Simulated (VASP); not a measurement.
# KVF3 (Pm-3m) in VASP: a series of runs

Runs on KVF3. Level: r2SCAN+U. Tasks: single point.

All numbers are computed with VASP 6.6.1; they aren't measurements. Logs are shortened: lines on timing, memory, paths and dates and some standing lists are left out, and cuts for length are marked.

**1. The cell of the first run**

Symmetry: Pm-3m, No. 221, cubic system. The conventional cell has a = 4.131 Å, b = 4.131 Å, c = 4.131 Å, α = 90.00°, β = 90.00°, γ = 90.00°. K (site symmetry m-3m) has 12 F at 2.92 Å and 8 V at 3.58 Å within 3.8 Å. Within 2.7 Å of V (site symmetry m-3m) lie 6 F at 2.07 Å. Within 2.7 Å of F (site symmetry 4/mmm) lie 2 V at 2.07 Å.

**2. Single point, r2SCAN+U, collinear spin, ferromagnetic start**

The input, POSCAR:

```
KVF3
1.0
    4.1310003900      0.0000000000      0.0000000000
    0.0000000000      4.1310003900      0.0000000000
    0.0000000000      0.0000000000      4.1310003900
K V F
1 1 3
Direct
    0.0000000000      0.0000000000      0.0000000000
    0.5000000000      0.5000000000      0.5000000000
    0.5000000000      0.5000000000      0.0000000000
    0.0000000000      0.5000000000      0.5000000000
    0.5000000000      0.0000000000      0.5000000000
```

The input, INCAR.step1:

```
SYSTEM = KVF3
PREC = Accurate
ENCUT = 520
ISMEAR = 0
SIGMA = 0.05
LREAL = .False.
LASPH = .True.
NELM = 150
ISPIN = 2
MAGMOM = 0 3 0 0 0
LMAXMIX = 4
LDAU = .True.
LDAUTYPE = 2
LDAUL = -1 2 -1
LDAUU = 0 2.5 0
LDAUJ = 0 0 0
NBANDS = 34
GGA = PE
ALGO = Normal
EDIFF = 1E-4
LWAVE = .True.
LCHARG = .False.
```

The input, INCAR.step2:

```
SYSTEM = KVF3
PREC = Accurate
ENCUT = 520
EDIFF = 1E-6
ISMEAR = 0
SIGMA = 0.05
LREAL = .False.
LASPH = .True.
NELM = 150
ALGO = Normal
ISIF = 2
LWAVE = .False.
LCHARG = .False.
ISPIN = 2
MAGMOM = 0 3 0 0 0
LORBIT = 11
LMAXMIX = 4
LDAU = .True.
LDAUTYPE = 2
LDAUL = -1 2 -1
LDAUU = 0 2.5 0
LDAUJ = 0 0 0
LDAUPRINT = 1
METAGGA = R2SCAN
LMIXTAU = .True.
NBANDS = 34
ISTART = 1
```

The input, KPOINTS:

```
regular mesh
0
Gamma
  5 5 5
  0 0 0
```

Potentials or basis: VASP PAW PBE potentials, release 64 (K_sv, V_sv, F).

Started as:

```console
> cat potpaw_PBE.64/K_sv/POTCAR potpaw_PBE.64/V_sv/POTCAR potpaw_PBE.64/F/POTCAR > POTCAR
> cp INCAR.step1 INCAR
> mpirun -np 1 vasp_std > vasp.out
> cp INCAR.step2 INCAR
> mpirun -np 1 vasp_std > vasp.out
```

OUTCAR:

```text
SYSTEM = KVF3
   PREC = Accurate
   ENCUT = 520
   EDIFF = 1E-6
   ISMEAR = 0
   LREAL = .False.
   LASPH = .True.
   NELM = 150
   ISIF = 2
   ISPIN = 2
   LORBIT = 11
   METAGGA = R2SCAN
   ISTART = 1

 ion  position               nearest neighbor table
   1  0.000  0.000  0.000-
   2  0.500  0.500  0.500-   3 2.07   4 2.07   5 2.07   3 2.07   5 2.07   4 2.07
   3  0.500  0.500  0.000-   2 2.07   2 2.07
   4  0.000  0.500  0.500-   2 2.07   2 2.07
   5  0.500  0.000  0.500-   2 2.07   2 2.07

  LATTYP: Found a simple cubic cell.
 ALAT       =     4.1310003900

  Lattice vectors:

 A1 = (   4.1310003900,   0.0000000000,   0.0000000000)
 A2 = (   0.0000000000,   4.1310003900,   0.0000000000)
 A3 = (   0.0000000000,   0.0000000000,   4.1310003900)

Analysis of symmetry for initial positions (statically):
=====================================================================
 Subroutine PRICEL returns:
 Original cell was already a primitive cell.

 Routine SETGRP: Setting up the symmetry group for a
 simple cubic supercell.

 Subroutine GETGRP returns: Found 48 space group operations
 (whereof 48 operations were pure point group operations)
 out of a pool of 48 trial point group operations.

The static configuration has the point symmetry O_h .

Analysis of symmetry for dynamics (positions and initial velocities):
=====================================================================
 Subroutine PRICEL returns:
 Original cell was already a primitive cell.

 Routine SETGRP: Setting up the symmetry group for a
 simple cubic supercell.

 Subroutine GETGRP returns: Found 48 space group operations
 (whereof 48 operations were pure point group operations)
 out of a pool of 48 trial point group operations.

The dynamic configuration has the point symmetry O_h .

Analysis of structural, dynamic, and magnetic symmetry:
=====================================================================
 Subroutine PRICEL returns:
 Original cell was already a primitive cell.

 Routine SETGRP: Setting up the symmetry group for a
 simple cubic supercell.

 Subroutine GETGRP returns: Found 48 space group operations
 (whereof 48 operations were pure point group operations)
 out of a pool of 48 trial point group operations.

The overall configuration has the point symmetry O_h .

 Subroutine INISYM returns: Found 48 space group operations
 (whereof 48 operations are pure point group operations),
 and found     1 'primitive' translations

----------------------------------------------------------------------------------------

                                     Primitive cell

  volume of cell :      70.4962

  direct lattice vectors                    reciprocal lattice vectors
     4.131000390  0.000000000  0.000000000     0.242072115  0.000000000  0.000000000
     0.000000000  4.131000390  0.000000000     0.000000000  0.242072115  0.000000000
     0.000000000  0.000000000  4.131000390     0.000000000  0.000000000  0.242072115

  length of vectors
     4.131000390  4.131000390  4.131000390     0.242072115  0.242072115  0.242072115

  position of ions in fractional coordinates (direct lattice)
     0.000000000  0.000000000  0.000000000
     0.500000000  0.500000000  0.500000000
     0.500000000  0.500000000  0.000000000
     0.000000000  0.500000000  0.500000000
     0.500000000  0.000000000  0.500000000

  ion indices of the primitive-cell ions
   primitive index   ion index
                 1           1
                 2           2
                 3           3
                 4           4
                 5           5

----------------------------------------------------------------------------------------

 KPOINTS: regular mesh

[... 73 lines left out ...]
  volume/ion in A,a.u.               =      14.10        95.15
  Fermi-wavevector in a.u.,A,eV,Ry     =   1.388382  2.623662 26.226665  1.927606
  Thomas-Fermi vector in A             =   2.512514
   LORBIT       =     11    0 simple, 1 ext, 2 COOP (PROOUT), +10 PAW based schemes
 LDA+U is selected, type is set to LDAUTYPE =  2
   angular momentum for each species LDAUL =    -1    2   -1
   U (eV)           for each species LDAUU =   0.0  2.5  0.0
   J (eV)           for each species LDAUJ =   0.0  0.0  0.0
   METAGGA = R2SCAN    functional components
   LHFCALC =     F    Hartree Fock is set to
   AEXX    =    0.0000 exact exchange contribution
   IVDW    =     0    specifies the selected vdW correction
   LEPSILON=     F    determine dielectric tensor
   LRPA    =     F    only Hartree local field effects (RPA)
 spin polarized calculation
 Gauss-broadening in eV      SIGMA  =   0.05
  energy-cutoff  :      520.00
  volume of cell :       70.50
 maximum number of plane-waves:      1912
 NGX is ok and might be reduce to    32
   NGX = 15   NGY = 15   NGZ = 15

atom =   2  type =  2  l = 2

 onsite density matrix

spin component  1

  0.9195  0.0000  0.0000  0.0000 -0.0000
  0.0000  0.9195  0.0000  0.0000 -0.0000
  0.0000  0.0000  0.0883  0.0000  0.0000
  0.0000  0.0000  0.0000  0.9195  0.0000
 -0.0000 -0.0000  0.0000  0.0000  0.0883

spin component  2

  0.0172  0.0000 -0.0000 -0.0000  0.0000
  0.0000  0.0172 -0.0000 -0.0000  0.0000
 -0.0000 -0.0000  0.0785 -0.0000  0.0000
 -0.0000 -0.0000 -0.0000  0.0172 -0.0000
  0.0000  0.0000  0.0000 -0.0000  0.0785

 occupancies and eigenvectors

  o =  0.0172  v =  0.0000  0.0000  0.0000  0.0000  0.0000  1.0000  0.0000  0.0000  0.0000  0.0000      0.0000  0.0000  0.0000  0.0000  0.0000  0.0000  0.0000  0.0000  0.0000  0.0000
  o =  0.0172  v =  0.0000  0.0000  0.0000  0.0000  0.0000  0.0000  1.0000  0.0000  0.0042  0.0000      0.0000  0.0000  0.0000  0.0000  0.0000  0.0000  0.0000  0.0000  0.0000  0.0000
  o =  0.0172  v =  0.0000  0.0000  0.0000  0.0000  0.0000  0.0000  0.0042 -0.0000 -1.0000 -0.0000      0.0000  0.0000  0.0000  0.0000  0.0000  0.0000  0.0000  0.0000  0.0000  0.0000
  o =  0.0785  v =  0.0000  0.0000  0.0000  0.0000  0.0000  0.0000 -0.0000 -1.0000  0.0000  0.0099      0.0000  0.0000  0.0000  0.0000  0.0000  0.0000  0.0000  0.0000  0.0000  0.0000
  o =  0.0785  v =  0.0000  0.0000  0.0000  0.0000  0.0000  0.0000  0.0000 -0.0099  0.0000 -1.0000      0.0000  0.0000  0.0000  0.0000  0.0000  0.0000  0.0000  0.0000  0.0000  0.0000
  o =  0.0883  v =  0.0000 -0.0000 -1.0000  0.0000 -0.0015  0.0000  0.0000  0.0000  0.0000  0.0000      0.0000  0.0000  0.0000  0.0000  0.0000  0.0000  0.0000  0.0000  0.0000  0.0000
  o =  0.0883  v =  0.0000  0.0000 -0.0015  0.0000  1.0000  0.0000  0.0000  0.0000  0.0000  0.0000      0.0000  0.0000  0.0000  0.0000  0.0000  0.0000  0.0000  0.0000  0.0000  0.0000
  o =  0.9195  v =  1.0000  0.0000  0.0000  0.0000  0.0000  0.0000  0.0000  0.0000  0.0000  0.0000      0.0000  0.0000  0.0000  0.0000  0.0000  0.0000  0.0000  0.0000  0.0000  0.0000
  o =  0.9195  v =  0.0000  0.3499 -0.0000 -0.9368 -0.0000  0.0000  0.0000  0.0000  0.0000  0.0000      0.0000  0.0000  0.0000  0.0000  0.0000  0.0000  0.0000  0.0000  0.0000  0.0000
  o =  0.9195  v =  0.0000  0.9368  0.0000  0.3499 -0.0000  0.0000  0.0000  0.0000  0.0000  0.0000      0.0000  0.0000  0.0000  0.0000  0.0000  0.0000  0.0000  0.0000  0.0000  0.0000

 number of electron      43.0000019 magnetization       2.9999995

 Free energy of the ion-electron system (eV)
  ---------------------------------------------------
  ext. energy  EPLUGINS =         0.00000000
  ---------------------------------------------------
  free energy    TOTEN  =       -44.07729837 eV

  energy without entropy =      -44.07729837  energy(sigma->0) =      -44.07729837

 E-fermi :   3.6765     XC(G=0): -10.2407

 val. band max:        3.2129368774   @ k =   0.4000   0.4000   0.4000
 cond. band min:       5.8404455692   @ k =   0.0000   0.0000   0.0000
 fundamental gap:      2.6275086918
 Fermi energy:         3.6765310828

 spin component 1

 k-point     1 :       0.0000    0.0000    0.0000
  band No.  band energies     occupation
      1     -63.0414      1.00000
      2     -35.9638      1.00000
      3     -35.9636      1.00000
      4     -35.9634      1.00000
      5     -28.6367      1.00000
      6     -22.8405      1.00000
[... 349 lines left out ...]
     32      13.7182      0.00000
     33      14.1730      0.00000
 Fermi energy:         3.6765310828

 spin component 2

 k-point     1 :       0.0000    0.0000    0.0000
  band No.  band energies     occupation
      1     -59.8636      1.00000
      2     -32.7204      1.00000
      3     -32.7203      1.00000
      4     -32.7203      1.00000
      5     -28.6363      1.00000
      6     -22.7757      1.00000
[... 349 lines left out ...]
     32      13.9863      0.00000
     33      14.5186      0.00000
 [bands above 33 left out]

------------------------ aborting loop because EDIFF is reached ----------------------------------------

  FORCE on cell =-STRESS in cart. coord.  units (eV):
  Direction    XX          YY          ZZ          XY          YZ          ZX
  --------------------------------------------------------------------------------------
  -------------------------------------------------------------------------------------
  Total        0.8355121      0.8355121      0.8355121     -0.0000000      0.0000000     -0.0000000
  in kB       18.9888038     18.9888038     18.9888038     -0.0000000      0.0000000     -0.0000000
  external PRESSURE =      18.9888038 kB  Pullay stress =       0.0000000 kB

 VOLUME and BASIS-vectors are now :
 -----------------------------------------------------------------------------
  energy-cutoff  :      520.00
  volume of cell :       70.50
      direct lattice vectors                 reciprocal lattice vectors
     4.131000390  0.000000000  0.000000000     0.242072115  0.000000000  0.000000000
     0.000000000  4.131000390  0.000000000     0.000000000  0.242072115  0.000000000
     0.000000000  0.000000000  4.131000390     0.000000000  0.000000000  0.242072115

 POSITION                                       TOTAL-FORCE (eV/Angst)
 -----------------------------------------------------------------------------------
      0.00000      0.00000      0.00000         0.000000      0.000000      0.000000
      2.06550      2.06550      2.06550         0.000000      0.000000      0.000000
      2.06550      2.06550      0.00000         0.000000      0.000000      0.000000
      0.00000      2.06550      2.06550         0.000000      0.000000      0.000000
      2.06550      0.00000      2.06550         0.000000      0.000000      0.000000
 -----------------------------------------------------------------------------------
    total drift:                                0.000000     -0.000000     -0.000000

  FREE ENERGIE OF THE ION-ELECTRON SYSTEM (eV)
  ---------------------------------------------------
  free  energy   TOTEN  =       -44.0772983652 eV

  energy  without entropy=      -44.0772983652  energy(sigma->0) =      -44.07729837

 total charge

# of ion       s       p       d       tot
------------------------------------------
    1        1.955   5.678   0.019   7.651
    2        2.124   6.116   3.121  11.362
    3        1.734   4.417   0.000   6.151
    4        1.734   4.417   0.000   6.151
    5        1.734   4.417   0.000   6.151
--------------------------------------------------
tot          9.281  25.046   3.140  37.468

 magnetization (x)

# of ion       s       p       d       tot
------------------------------------------
    1       -0.000  -0.000   0.001   0.001
    2        0.013   0.012   2.716   2.742
    3        0.000   0.020   0.000   0.020
    4        0.000   0.020   0.000   0.020
    5        0.000   0.020   0.000   0.020
--------------------------------------------------
tot          0.014   0.071   2.717   2.802
```

Run time: 4.6 min. Hardware: 1 thread of Oxide Virtual Turin-like, shared host; peak memory 0.2 GiB.

What came out:

| Quantity | Value |
| --- | --- |
| Free energy | -44.0773 eV |
| Pressure | 1.9 GPa |
| Band gap on the k mesh | 2.63 eV (least direct gap 3.70 eV) |
| Net moment | 3.00 μB per cell |
| Site moments | K +0.00; V +2.74; F +0.02 μB |
| Valence electrons inside the program's atomic spheres | K 7.65; V 11.36; F 6.15 |

Eigenvalues of the final occupation matrices:
| site | spin | trace | eigenvalues |
| --- | --- | --- | --- |
| site 2 d | 1 | 2.94 | 0.09 0.09 0.92 0.92 0.92 |
| site 2 d | 2 | 0.21 | 0.02 0.02 0.02 0.08 0.08 |

Caveat: the PAW data sets were made with another functional, which shifts forces and pressure a little; an odd mesh through Γ misses points on the zone boundary, where band edges can lie.

**3. Single point, r2SCAN+U, collinear spin, ferromagnetic start**

POSCAR is that of step 2.

The input, INCAR.step1:

```
PREC     = Accurate       # precision mode
ENCUT    = 520            # plane-wave cutoff, eV
ISMEAR   = 0              # smearing method
SIGMA    = 0.05           # smearing width, eV
LREAL    = F              # projectors in reciprocal space
LASPH    = T              # aspherical terms in the spheres
NELM     = 150            # most SCF steps
ISPIN    = 2              # spin polarisation
MAGMOM   = 0 2.5 0.03 0.03 0.03 # initial moments
LMAXMIX  = 4              # l up to which the mixer works
LDAU     = T              # DFT+U
LDAUTYPE = 2            
LDAUL    = -1 2 -1        # shell
LDAUU    = 0 2.5 0        # U, eV
LDAUJ    = 0 0 0        
NBANDS   = 34             # bands
GGA      = PE             # functional
ALGO     = Normal         # electronic algorithm
EDIFF    = 1E-4           # SCF threshold, eV
LWAVE    = T              # write WAVECAR
LCHARG   = F              # write CHGCAR
```

The input, INCAR.step2:

```
PREC     = Accurate       # precision mode
ENCUT    = 520            # plane-wave cutoff, eV
EDIFF    = 1E-7           # SCF threshold, eV
ISMEAR   = 0              # smearing method
SIGMA    = 0.05           # smearing width, eV
LREAL    = F              # projectors in reciprocal space
LASPH    = T              # aspherical terms in the spheres
NELM     = 150            # most SCF steps
ALGO     = Normal         # electronic algorithm
ISIF     = 2              # what is computed and relaxed
LWAVE    = F              # write WAVECAR
LCHARG   = F              # write CHGCAR
ISPIN    = 2              # spin polarisation
MAGMOM   = 0 2.5 0.03 0.03 0.03 # initial moments
LORBIT   = 11             # projections on sites
LMAXMIX  = 4              # l up to which the mixer works
LDAU     = T              # DFT+U
LDAUTYPE = 2            
LDAUL    = -1 2 -1        # shell
LDAUU    = 0 2.5 0        # U, eV
LDAUJ    = 0 0 0        
LDAUPRINT= 1            
METAGGA  = R2SCAN         # meta-GGA
LMIXTAU  = T            
NBANDS   = 34             # bands
ISTART   = 1
```

The input, KPOINTS:

```
Automatic mesh
0
Gamma
  5 5 5
```

Potentials or basis: VASP PAW PBE potentials, release 64 (K_sv, V_sv, F).

Started as:

```console
> cat potpaw_PBE.64/K_sv/POTCAR potpaw_PBE.64/V_sv/POTCAR potpaw_PBE.64/F/POTCAR > POTCAR
> cp INCAR.step1 INCAR
> mpirun -np 1 vasp_std > vasp.out
> cp INCAR.step2 INCAR
> mpirun -np 1 vasp_std > vasp.out
```

It took 6 min on 1 thread of Oxide Virtual Turin-like, shared host; peak memory 0.2 GiB.

The run converged. Its results:

* Free energy: -44.0773 eV
* Pressure: 1.9 GPa
* Band gap on the k mesh: 2.63 eV (least direct gap 3.70 eV)
* Net moment: 3.00 μB per cell
* Site moments: K +0.00; V +2.74; F +0.02 μB
* Valence electrons inside the program's atomic spheres: K 7.65; V 11.36; F 6.15

Levels at points of the mesh, in eV from the valence-band top:
Spin up:
```
           k point  band 20  band 21  band 22  band 23  band 24  band 25  band 26  band 27
(0.00, 0.00, 0.00)    -5.45    -1.08    -1.08    -1.07     2.63     3.96     3.96     5.75
```
Spin down:
```tsv
k point	band 17	band 18	band 19	band 20	band 21	band 22	band 23	band 24
(0.00, 0.00, 0.00)	-5.59	-5.40	-5.40	-5.40	3.05	4.82	4.82	4.82
```

Eigenvalues of the final occupation matrices:
```
    site  spin  trace               eigenvalues
site 2 d     1   2.94  0.09 0.09 0.92 0.92 0.92
site 2 d     2   0.21  0.02 0.02 0.02 0.08 0.08
```

Caveat: the PAW data sets were made with another functional, which shifts forces and pressure a little; an odd mesh through Γ misses points on the zone boundary, where band edges can lie.

**4. Single point, r2SCAN+U, collinear spin, ferromagnetic start**

POSCAR is that of step 3.

The input, INCAR.step1:

```
SYSTEM = KVF3
PREC = Accurate
ENCUT = 520
ISMEAR = 0
SIGMA = 0.05
LREAL = .FALSE.
LASPH = .TRUE.
NELM = 150
ISPIN = 2
MAGMOM = 0 2.5 0.03 0.03 0.03
LMAXMIX = 4
LDAU = .TRUE.
LDAUTYPE = 2
LDAUL = -1 2 -1
LDAUU = 0 2.5 0
LDAUJ = 0 0 0
NBANDS = 34
GGA = PE
ALGO = Normal
EDIFF = 1E-4
LWAVE = .TRUE.
LCHARG = .FALSE.
```

The input, INCAR.step2:

```
SYSTEM = KVF3
PREC = Accurate
ENCUT = 520
EDIFF = 1E-6
ISMEAR = 0
SIGMA = 0.05
LREAL = .FALSE.
LASPH = .TRUE.
NELM = 150
ALGO = Normal
ISIF = 2
LWAVE = .FALSE.
LCHARG = .TRUE.
ISPIN = 2
MAGMOM = 0 2.5 0.03 0.03 0.03
LORBIT = 11
LMAXMIX = 4
LDAU = .TRUE.
LDAUTYPE = 2
LDAUL = -1 2 -1
LDAUU = 0 2.5 0
LDAUJ = 0 0 0
LDAUPRINT = 1
METAGGA = R2SCAN
LMIXTAU = .TRUE.
LELF = .TRUE.
LVHAR = .TRUE.
NBANDS = 34
ISTART = 1
```

The input, KPOINTS:

```
regular mesh
0
G
  5 5 5
  0 0 0
```

Started as:

```console
> cat potpaw_PBE.64/K_sv/POTCAR potpaw_PBE.64/V_sv/POTCAR potpaw_PBE.64/F/POTCAR > POTCAR
> cp INCAR.step1 INCAR
> mpirun -np 1 vasp_std > vasp.out
> cp INCAR.step2 INCAR
> mpirun -np 1 vasp_std > vasp.out
```

Run time: 3.8 min. Hardware: 1 thread of Oxide Virtual Turin-like, shared host; peak memory 0.2 GiB.

It converged, with:

* Free energy: -44.0773 eV
* Pressure: 1.9 GPa
* Band gap on the k mesh: 2.63 eV (least direct gap 3.70 eV)
* Net moment: 3.00 μB per cell
* Site moments: K +0.00; V +2.74; F +0.02 μB
* Valence electrons inside the program's atomic spheres: K 7.65; V 11.36; F 6.15

Levels at points of the mesh, in eV from the valence-band top:
Spin up:
```
           k point  band 21  band 22  band 23  band 24  band 25  band 26
(0.00, 0.00, 0.00)    -1.08    -1.08    -1.07     2.63     3.96     3.96
```
Spin down:
```csv
k point,band 17,band 18,band 19,band 20,band 21,band 22,band 23,band 24
"(0.00, 0.00, 0.00)",-5.59,-5.40,-5.40,-5.40,3.05,4.82,4.82,4.82
```

Eigenvalues of the final occupation matrices:
```csv
site,spin,trace,eigenvalues
site 2 d,1,2.94,0.09 0.09 0.92 0.92 0.92
site 2 d,2,0.21,0.02 0.02 0.02 0.08 0.08
```

Caveat: the PAW data sets were made with another functional, which shifts forces and pressure a little; an odd mesh through Γ misses points on the zone boundary, where band edges can lie. The state reached can hang on the start; a lower one may exist.
